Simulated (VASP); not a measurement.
HfPt:

```
Hf Pt
1.0
     3.23000    0.00000    0.00000
     0.00000    3.23000    0.00000
     0.00000    0.00000    3.23000
Hf Pt
1 1
Cartesian
  3.2093 3.2296 3.0814
  1.6357 1.6154 1.7636
```

The cell isn't the ideal one: all Hf atoms moved 0.3 Å in one direction.

* Program: VASP 6.6.1
* Task: relaxation of cell and atoms
* Functional: PBEsol
* Potentials or basis: VASP PAW PBE potentials, release 64 (Hf_pv, Pt)
* Cutoff: 600 eV
* k mesh: 8 × 8 × 8
* Occupations: methfessel-paxton, width 0.2 eV
* Spin: no spin polarisation

At the start: pressure 18.7 GPa; volume 16.85 Å³/atom.

Question: Where does the relaxation end?

Answer: Over 19 steps the energy falls by 165.8 meV/atom and the volume is 17.78 Å³/atom (+5.5 %); space group Pm-3m (No. 221, to 0.05 Å).

The path:
| step | energy change (eV) | largest force (eV/Å) | pressure (GPa) | volume (Å³) |
| --- | --- | --- | --- | --- |
| 1 | 0.0000 | 1.7051 | 18.73 | 33.70 |
| 2 | 0.5473 | 0.0889 | -26.08 | 44.24 |
| 3 | -0.2098 | 0.7382 | -3.52 | 36.90 |
| 4 | -0.2111 | 0.7893 | -2.27 | 36.67 |
| 5 | -0.2717 | 0.6375 | -1.17 | 36.10 |
| 6 | -0.3230 | 0.1294 | 3.17 | 35.02 |
| 7 | -0.3068 | 0.1907 | -5.27 | 36.60 |
| 8 | -0.3303 | 0.0091 | -0.06 | 35.56 |
| 9 | -0.3303 | 0.0074 | 0.00 | 35.55 |
| 10 | -0.3311 | 0.0036 | 0.03 | 35.55 |
| 11 | -0.3313 | 0.0014 | 0.07 | 35.54 |
| 12 | -0.3313 | 0.0014 | 0.06 | 35.54 |
| 13 | -0.3314 | 0.0008 | -0.16 | 35.58 |
| 14 | -0.3314 | 0.0007 | -0.32 | 35.61 |
| 15 | -0.3314 | 0.0008 | -0.30 | 35.61 |
| 16 | -0.3315 | 0.0012 | -0.24 | 35.60 |
| 17 | -0.3316 | 0.0023 | -0.14 | 35.58 |
| 18 | -0.3316 | 0.0046 | 0.07 | 35.55 |
| 19 | -0.3316 | 0.0035 | -0.02 | 35.56 |

Final structure:
```xyz
2
Lattice="3.2891 -0.0001 0.0006 -0.0001 3.2886 0.0000 0.0009 0.0000 3.2880" Properties=species:S:1:pos:R:3 pbc="T T T"
Hf    0.0013    0.0000    3.2879
Pt    1.6446    1.6443    1.6444
```

Caveat: the PAW data sets were made with another functional, which shifts forces and pressure a little.

The PBEsol cell relaxation behind this (2 atoms in its input) needed 12 min of wall time on one MPI rank of Intel Xeon 6975P-C (Granite Rapids). The command was `mpirun -np 1 vasp_std > vasp.out`. The host was shared with other jobs, which can slow a run.
